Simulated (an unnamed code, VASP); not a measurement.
# Te in two plane-wave programs, part 2 of 2

Aim: how closely do two programs agree when they are given the same cell, functional and k mesh?

VASP 6.6.1 and the unnamed code.

So far. Step 4 (Differences): The forces differ by 4.7 meV/Å r.m.s., which is 6.1 % of the r.m.s. force of 0.08 eV/Å (both taken over all components).

## (5) the unnamed code: single point, r2SCAN with rVV10

Level of this step: the unnamed code beside VASP: Kohn-Sham DFT, plane waves, r2SCAN with rVV10 (unnamed code).

A single point gives forces, pressure and levels at one fixed geometry, so differences don't come from the geometry; what else differs is listed under the comparison.

The input, input.yaml:

```yaml
crystal:
  lattice:
    - [8.8938537337, 0.0, 0.0]
    - [0.0, 5.91492, 0.0]
    - [0.0, 0.0, 21.6380195799]
  atoms:
    - { symbol: Te, position: [0.31725, 0.5, 0.36509811] }
    - { symbol: Te, position: [0.81725, 0.5, 0.36509811] }
    - { symbol: Te, position: [0.6025133444, 0.170725494, 0.4087666194] }
    - { symbol: Te, position: [0.1059872384, 0.169955687, 0.4091670576] }
    - { symbol: Te, position: [0.3145499297, 0.8371391502, 0.454346527] }
    - { symbol: Te, position: [0.8161440964, 0.8409061203, 0.4524549412] }
    - { symbol: O, position: [0.8004112241, 0.7175522599, 0.6218549044] }
    - { symbol: H, position: [0.7931228759, 0.7640014963, 0.5786467357] }
    - { symbol: H, position: [0.8189855578, 0.8571870118, 0.6444130186] }
hamiltonian:
  xc: r2scan
  pseudopotentials: { kind: paw }
  dispersion: rvv10
kpoints:
  mp_grid: { grid: [3, 4, 1] }
scf:
  occupations: { method: methfessel_paxton, width: 0.1 }
  n_extra_bands: 6
efield:
  axis: 3
  dipole_correction: true
  ramp_width: 0.04
output:
  forces: true
  eigenvalues: true
```

On the command line:

```console
dft run input.yaml --threads 4 --pin off --max-ram 9216MiB --backend cpu --events-out ev --progress --plain --runs-dir out
```

Numbers of over 12 decimals in the logs are rounded to 6 here.

Log:

```text
[...]
Crystal: 9 atoms, lattice volume = 1138.299 Å³
Basis set: ecut = 500 eV, 28891 PW (Γ), exchange–correlation on 300×200×720 points (64 copies of the dense FFT grid, shifted against one another)
Bands: 58, of which v1, the nominal top of the filled ones, is band 52 counted from 1 (51 counted from 0)
Symmetry: 1 space group operations
[...]
k-point 1: bands = [... 48 lower, -4.1745, -3.9084, -3.6458, -3.6139, -1.5345, -1.3367, -1.0917, -0.7027, ... 2 higher]
  k-point 2: bands = [... 48 lower, -3.9973, -3.4750, -3.4594, -3.4307, -1.6200, -1.4125, -1.3120, -0.8751, ... 2 higher]
  k-point 6: bands = [... 48 lower, -4.1790, -3.9201, -3.3604, -3.2271, -1.4433, -1.3359, -0.8533, -0.5378, ... 2 higher]
[key lines of the parts left out:]
SCF converged after 9 iterations
Free energy (F): -42555.481018 eV
Fermi energy:    -2.455073 eV
Dipole field:    D = -0.028465 V/Å  (p = -0.179065 e·Å, saw-weighted, corrected)
Work function:   Φ+ = 5.2542 eV   Φ− = 4.6382 eV
```

Elapsed: 95 s, on 4 threads of Intel Xeon Platinum 8488C (Sapphire Rapids), shared host; peak memory 4.2 GiB; 6.1 min of CPU time.

## (6) VASP: single point, r2SCAN with rVV10

The same cell, functional, mesh and smearing now go to VASP, with its own data sets and cutoff.

The input, INCAR:

```
SYSTEM = Te6H2O
PREC = Normal
ENCUT = 400
EDIFF = 1E-05
NELM = 120
ISMEAR = 1
SIGMA = 0.1
LREAL = .FALSE.
ALGO = Normal
METAGGA = R2SCAN
LUSE_VDW = .TRUE.
IVDW_NL = 2
BPARAM = 11.95
CPARAM = 0.0093
LASPH = .TRUE.
NBANDS = 31
LORBIT = 11
LWAVE = .FALSE.
LCHARG = .FALSE.
NCORE = 4
IDIPOL = 3
LDIPOL = .TRUE.
DIPOL = 0.5 0.5 0.478
ISYM = 0
```

The input, POSCAR:

```
Te6H2O
1.0
    8.8938537337      0.0000000000      0.0000000000
    0.0000000000      5.9149200000      0.0000000000
    0.0000000000      0.0000000000     21.6380195799
Te O H
6 1 2
Direct
    0.3172500000      0.5000000000      0.3650981100
    0.8172500000      0.5000000000      0.3650981100
    0.6025133444      0.1707254940      0.4087666194
    0.1059872384      0.1699556870      0.4091670576
    0.3145499297      0.8371391502      0.4543465270
    0.8161440964      0.8409061203      0.4524549412
    0.8004112241      0.7175522599      0.6218549044
    0.7931228759      0.7640014963      0.5786467357
    0.8189855578      0.8571870118      0.6444130186
```

The input, KPOINTS:

```
Automatic mesh
0
Gamma
3 4 1
0 0 0
```

PAW data sets: Te, O and H (PBE family, release 64).

On the command line:

```console
mpirun -np 4 vasp_std
```

Log:

```text
[banner, memory and clock lines left out]
running    4 mpi-ranks, on    1 nodes
[...]
|                                                                             |
|               ----> ADVICE to this user running VASP <----                  |
|                                                                             |
|     You have switched on vdW-DFT.                                           |
|     This routine was written and supplied by Jiri Klimes. We recommend      |
|     that you carefully read and cite the following publications:            |
|       J. Klimes, D.R. Bowler, A. Michelides                                 |
|          J. Phys.: Cond Matt. 22 022201 (2010)                              |
|       J. Klimes, D.R. Bowler, A. Michelides                                 |
|          Phys. Rev. B. 83, 195131 (2011)                                    |
|     and references therein.                                                 |
|                                                                             |

[...]
DAV:  15    -0.165180651384E+03   -0.19830E-03   -0.11675E-04   492   0.575E-02    0.868E-03
Total rVV10 correction in eV:      2.0112174    63.7860057
DAV:  16    -0.165180784987E+03   -0.13360E-03   -0.65142E-05   476   0.464E-02    0.389E-03
Total rVV10 correction in eV:      2.0112391    63.7857173
DAV:  17    -0.165181095931E+03   -0.31094E-03   -0.12572E-04   497   0.527E-02    0.327E-03
Total rVV10 correction in eV:      2.0112380    63.7855813
DAV:  18    -0.165181176765E+03   -0.80833E-04   -0.13856E-05   476   0.181E-02    0.210E-03
Total rVV10 correction in eV:      2.0112509    63.7854299
DAV:  19    -0.165181269564E+03   -0.92799E-04   -0.60796E-06   428   0.156E-02    0.149E-03
Total rVV10 correction in eV:      2.0112528    63.7853173
DAV:  20    -0.165181322094E+03   -0.52530E-04   -0.44614E-06   420   0.121E-02    0.122E-03
Total rVV10 correction in eV:      2.0112570    63.7852308
DAV:  21    -0.165181349083E+03   -0.26989E-04   -0.25423E-06   391   0.104E-02    0.610E-04
Total rVV10 correction in eV:      2.0112560    63.7851966
DAV:  22    -0.165181353017E+03   -0.39340E-05   -0.10057E-06   350   0.719E-03
Total rVV10 correction in eV:      2.0112507    63.7851727
Total rVV10 correction in eV:      2.0112532    63.7851821
   1 F= -.16518135E+03 E0= -.16518258E+03  d E =0.369478E-02
```

Parts of OUTCAR (step 6):

```text
  Total       -4.0248997     -4.9803209     -1.3817720     -0.1236430     -0.4837230      0.0112608
  in kB       -5.6651221     -7.0098955     -1.9448701     -0.1740299     -0.6808492      0.0158498
  external PRESSURE =      -4.8732959 kB  Pullay stress =       0.0000000 kB

 POSITION                                       TOTAL-FORCE (eV/Angst)
 -----------------------------------------------------------------------------------
      2.82158      2.95746      7.90000        -0.102925      0.134398      0.094575
      7.26850      2.95746      7.90000        -0.168682      0.058223      0.063146
      5.35867      1.00983      8.84490         0.211100      0.008317      0.012082
      0.94263      1.00527      8.85356         0.218824     -0.033998      0.005621
      2.79756      4.95161      9.83116        -0.068362     -0.075937     -0.099770
      7.25867      4.97389      9.79023        -0.071384     -0.054147     -0.102043
      7.11874      4.24426     13.45571         0.054061      0.443763     -0.215094
      7.05392      4.51901     12.52077         0.001237     -0.146745      0.439814
      7.28394      5.07019     13.94382        -0.073869     -0.333873     -0.198332
 -----------------------------------------------------------------------------------
    total drift:                                0.002058     -0.000109     -0.021754

  FREE ENERGIE OF THE ION-ELECTRON SYSTEM (eV)
  ---------------------------------------------------
  free  energy   TOTEN  =      -165.1813530169 eV

  energy  without entropy=     -165.1850477920  energy(sigma->0) =     -165.18258461

[... 1 part as in an earlier step ...]

[... 2 further parts left out ...]
[key lines of the parts left out:]
E-fermi :  -3.6359
```

## (7) Comparison

What differs besides the data sets and the points named for the pairs above, as far as they apply: VASP keeps PBE cores, the unnamed code makes them for the functional; the data sets hold 104 valence electrons in the unnamed code (default PAW (the set named soft_2) files) and 44 in VASP; the cutoff is 500 eV in the unnamed code and 400 eV in VASP (PREC = Normal). Total energies have different zeros and are not compared.

The two programs side by side:

| quantity | unnamed code | VASP | difference |
| --- | --- | --- | --- |
| gap on the k mesh (eV) | 1.459 | 1.438 | +0.021 |

Forces (eV/Å; atoms numbered as in POSCAR):

| atom | unnamed code x, y, z | VASP x, y, z |
| --- | --- | --- |
| Te1 | -0.121, 0.135, 0.134 | -0.103, 0.134, 0.095 |
| Te2 | -0.186, 0.062, 0.101 | -0.169, 0.058, 0.063 |
| Te3 | 0.244, 0.009, 0.013 | 0.211, 0.008, 0.012 |
| Te4 | 0.252, -0.033, 0.007 | 0.219, -0.034, 0.006 |
| Te5 | -0.082, -0.078, -0.148 | -0.068, -0.076, -0.100 |
| Te6 | -0.086, -0.060, -0.151 | -0.071, -0.054, -0.102 |
| O7 | 0.069, 0.619, -0.262 | 0.054, 0.444, -0.215 |
| H8 | 0.023, -0.157, 0.662 | 0.001, -0.147, 0.440 |
| H9 | -0.113, -0.498, -0.356 | -0.074, -0.334, -0.198 |

The forces differ by 74 meV/Å r.m.s., which is 42.3 % of the r.m.s. force of 0.17 eV/Å (both taken over all components).

## (8) Further runs

The difference is large enough to ask for its cause, so further runs change the set-up of one program at a time, as the table lists.

| run | r.m.s. force difference (meV/Å) |
| --- | --- |
| as above | 74 |
| cores kept as stored, as VASP does | 75 |

The further unnamed-code run took 1.7 min on 4 threads of Intel Xeon Platinum 8488C (Sapphire Rapids), shared host.

## (9) the unnamed code: single point, LDA

A single point gives forces, pressure and levels at one fixed geometry, so differences don't come from the geometry; what else differs is listed under the comparison.

Edit input.yaml of step 5 so:

```diff
@@ -16,5 +16,4 @@
 hamiltonian:
-  xc: r2scan
+  xc: lda
   pseudopotentials: { kind: paw }
-  dispersion: rvv10
 kpoints:
@@ -31 +30,5 @@
   eigenvalues: true
+  write_density: true
+  write_potential: true
+  elf: true
+  volumetric_format: npy
```

On the command line:

```console
dft run input.yaml --threads 4 --pin off --max-ram 9216MiB --backend cpu --events-out ev --progress --plain --runs-dir out
```

Log:

```text
[...]
Crystal: 9 atoms, lattice volume = 1138.299 Å³
Basis set: ecut = 420 eV, 22255 PW (Γ)
Bands: 58, of which v1, the nominal top of the filled ones, is band 52 counted from 1 (51 counted from 0)
Symmetry: 1 space group operations
[...]
k-points: 7 of 12 (time reversal used)
[...]
k-point 1: bands = [... 48 lower, -4.1657, -3.9132, -3.6382, -3.6083, -1.8614, -1.6427, -1.3314, -1.0142, ... 2 higher]
  k-point 2: bands = [... 48 lower, -3.9366, -3.5357, -3.4569, -3.4470, -1.9199, -1.7025, -1.6494, -1.1314, ... 2 higher]
  k-point 6: bands = [... 48 lower, -4.1699, -3.9041, -3.3864, -3.2663, -1.7098, -1.6268, -1.1665, -0.8530, ... 2 higher]
[key lines of the parts left out:]
SCF converged after 9 iterations
Free energy (F): -41547.715523 eV
Fermi energy:    -2.604239 eV
Dipole field:    D = -0.029651 V/Å  (p = -0.186525 e·Å, saw-weighted, corrected)
Work function:   Φ+ = 5.4065 eV   Φ− = 4.7649 eV
```

Elapsed: 12 s, on 4 threads; peak memory 1.7 GiB; 47 s of CPU time.

## (10) VASP: single point, LDA

The same cell, functional (in two slightly different forms), mesh and smearing now go to VASP, with its own data sets and cutoff.

Edit INCAR of step 6 so:

```diff
@@ -8,9 +8,4 @@
 LREAL = .FALSE.
-ALGO = Normal
-METAGGA = R2SCAN
-LUSE_VDW = .TRUE.
-IVDW_NL = 2
-BPARAM = 11.95
-CPARAM = 0.0093
-LASPH = .TRUE.
+ALGO = Fast
+GGA = CA
 NBANDS = 31
```

POSCAR is that of step 6.

KPOINTS is that of step 6.

On the command line:

```console
mpirun -np 4 vasp_std
```

Log:

```text
[banner, memory and clock lines left out]
running    4 mpi-ranks, on    1 nodes
[...]
[... a notice as in an earlier step ...]

 LDA part: xc-table for (Slater(with rela. corr.)+CA(PZ))
 , standard interpolation
 POSCAR, INCAR and KPOINTS ok, starting setup
[...]
entering main loop
       N       E                     dE             d eps       ncg     rms          rms(c)
DAV:   1     0.289834882934E+03    0.28983E+03   -0.10784E+04   474   0.760E+02
DAV:   2     0.192683473137E+02   -0.27057E+03   -0.26469E+03   709   0.153E+02
DAV:   3    -0.355564019968E+02   -0.54825E+02   -0.54592E+02   513   0.777E+01
DAV:   4    -0.379310733901E+02   -0.23747E+01   -0.23719E+01   507   0.193E+01
[...]
RMM:  19    -0.357236855529E+02   -0.20541E-04   -0.14139E-06   208   0.487E-03    0.673E-04
RMM:  20    -0.357237123136E+02   -0.26761E-04   -0.20283E-06   238   0.462E-03    0.490E-04
RMM:  21    -0.357237150469E+02   -0.27333E-05   -0.20310E-07   136   0.313E-03
   1 F= -.35723715E+02 E0= -.35724834E+02  d E =0.335821E-02
```

Parts of OUTCAR (step 10):

```text
  Total       -6.3305193     -6.3191364     -1.8358533     -0.0525609      0.1271678      0.1260176
  in kB       -8.9103251     -8.8943035     -2.5839980     -0.0739805      0.1789911      0.1773721
  external PRESSURE =      -6.7962089 kB  Pullay stress =       0.0000000 kB

 POSITION                                       TOTAL-FORCE (eV/Angst)
 -----------------------------------------------------------------------------------
      2.82158      2.95746      7.90000        -0.051014      0.013538      0.284773
      7.26850      2.95746      7.90000        -0.117559     -0.061632      0.259682
      5.35867      1.00983      8.84490         0.103666      0.009179      0.006675
      0.94263      1.00527      8.85356         0.118211     -0.031531      0.003971
      2.79756      4.95161      9.83116        -0.020911      0.038193     -0.298771
      7.25867      4.97389      9.79023        -0.016218      0.053138     -0.181654
      7.11874      4.24426     13.45571         0.012892     -0.053767      0.048049
      7.05392      4.51901     12.52077        -0.042939     -0.032078     -0.228870
      7.28394      5.07019     13.94382         0.013871      0.064960      0.106144
 -----------------------------------------------------------------------------------
    total drift:                               -0.002796     -0.000776     -0.004188

  FREE ENERGIE OF THE ION-ELECTRON SYSTEM (eV)
  ---------------------------------------------------
  free  energy   TOTEN  =       -35.7237150469 eV

  energy  without entropy=      -35.7270732538  energy(sigma->0) =      -35.72483445

[... 2 parts as in an earlier step ...]

[... 1 further part left out ...]
[key lines of the parts left out:]
E-fermi :  -3.6472
```

The PAW data sets were made with PBE, though LDA sets exist; this is a small mismatch.

## (11) Differences

What differs besides the data sets and the points named for the pairs above, as far as they apply: the two LDA forms differ slightly. Total energies have different zeros and are not compared.

Both answers:

| quantity | unnamed code | VASP | difference |
| --- | --- | --- | --- |
| gap on the k mesh (eV) | 1.164 | 1.161 | +0.003 |

Forces (eV/Å; atoms numbered as in POSCAR):

```
atom         unnamed x, y, z            VASP x, y, z
 Te1    -0.076, 0.017, 0.358    -0.051, 0.014, 0.285
 Te2   -0.142, -0.053, 0.331   -0.118, -0.062, 0.260
 Te3     0.149, 0.009, 0.007     0.104, 0.009, 0.007
 Te4    0.166, -0.031, 0.004    0.118, -0.032, 0.004
 Te5   -0.044, 0.033, -0.374   -0.021, 0.038, -0.299
 Te6   -0.038, 0.044, -0.258   -0.016, 0.053, -0.182
  O7    0.032, 0.134, -0.022    0.013, -0.054, 0.048
  H8   -0.022, -0.051, 0.001  -0.043, -0.032, -0.229
  H9  -0.026, -0.103, -0.048     0.014, 0.065, 0.106
```

The forces differ by 81 meV/Å r.m.s., which is 66.6 % of the r.m.s. force of 0.12 eV/Å (both taken over all components).

## (12) Looking for the cause

The difference is large enough to ask for its cause, so further runs change the set-up of one program at a time, as the table lists.

```
                                                           run  r.m.s. force difference (meV/Å)
                                                      as above                               81
cores kept as stored, as VASP does, whose cores stay as stored                               79
                     unnamed's larger PAW set (cutoff 1000 eV)                               76
                   norm-conserving potentials (cutoff 1143 eV)                              129
```

Wall times of the further runs, in the table's order: the unnamed code 12 s, the unnamed code 67 s and the unnamed code 60 s, on 4 threads of Intel Xeon Platinum 8488C (Sapphire Rapids), shared host.

## (13) What came out

```yaml
r_m_s_force_difference_single_point_rpbe: 4.7 meV/Å
r_m_s_force_difference_single_point_r2scan_with_rvv10: 74 meV/Å
r_m_s_force_difference_single_point_lda: 81 meV/Å
```

The r.m.s. force difference is 81 meV/Å (single point, LDA), beyond the 12 meV/Å picked in this series as the mark of a large difference. For single point, r2SCAN with rVV10: no further run halves the r.m.s. force difference; only the unnamed code's side was varied. For single point, LDA: no further run halves the r.m.s. force difference; only the unnamed code's side was varied. 5 further runs on this material are not shown. How closely two codes agree says nothing of how well the functional describes the real material.

[Lines on the potential files, build, host, timing and source positions are cut from VASP's logs without a mark.]

[Logs are printed without paths, hosts, clocks, repeated set-up lines and the standing remarks that a program may print on its own settings, such as how far it seeks lower states.]

[Hosts, paths, dates, database ids (printed as entryN), source tags and the programs' standing remarks are cut or masked in the printed files.]
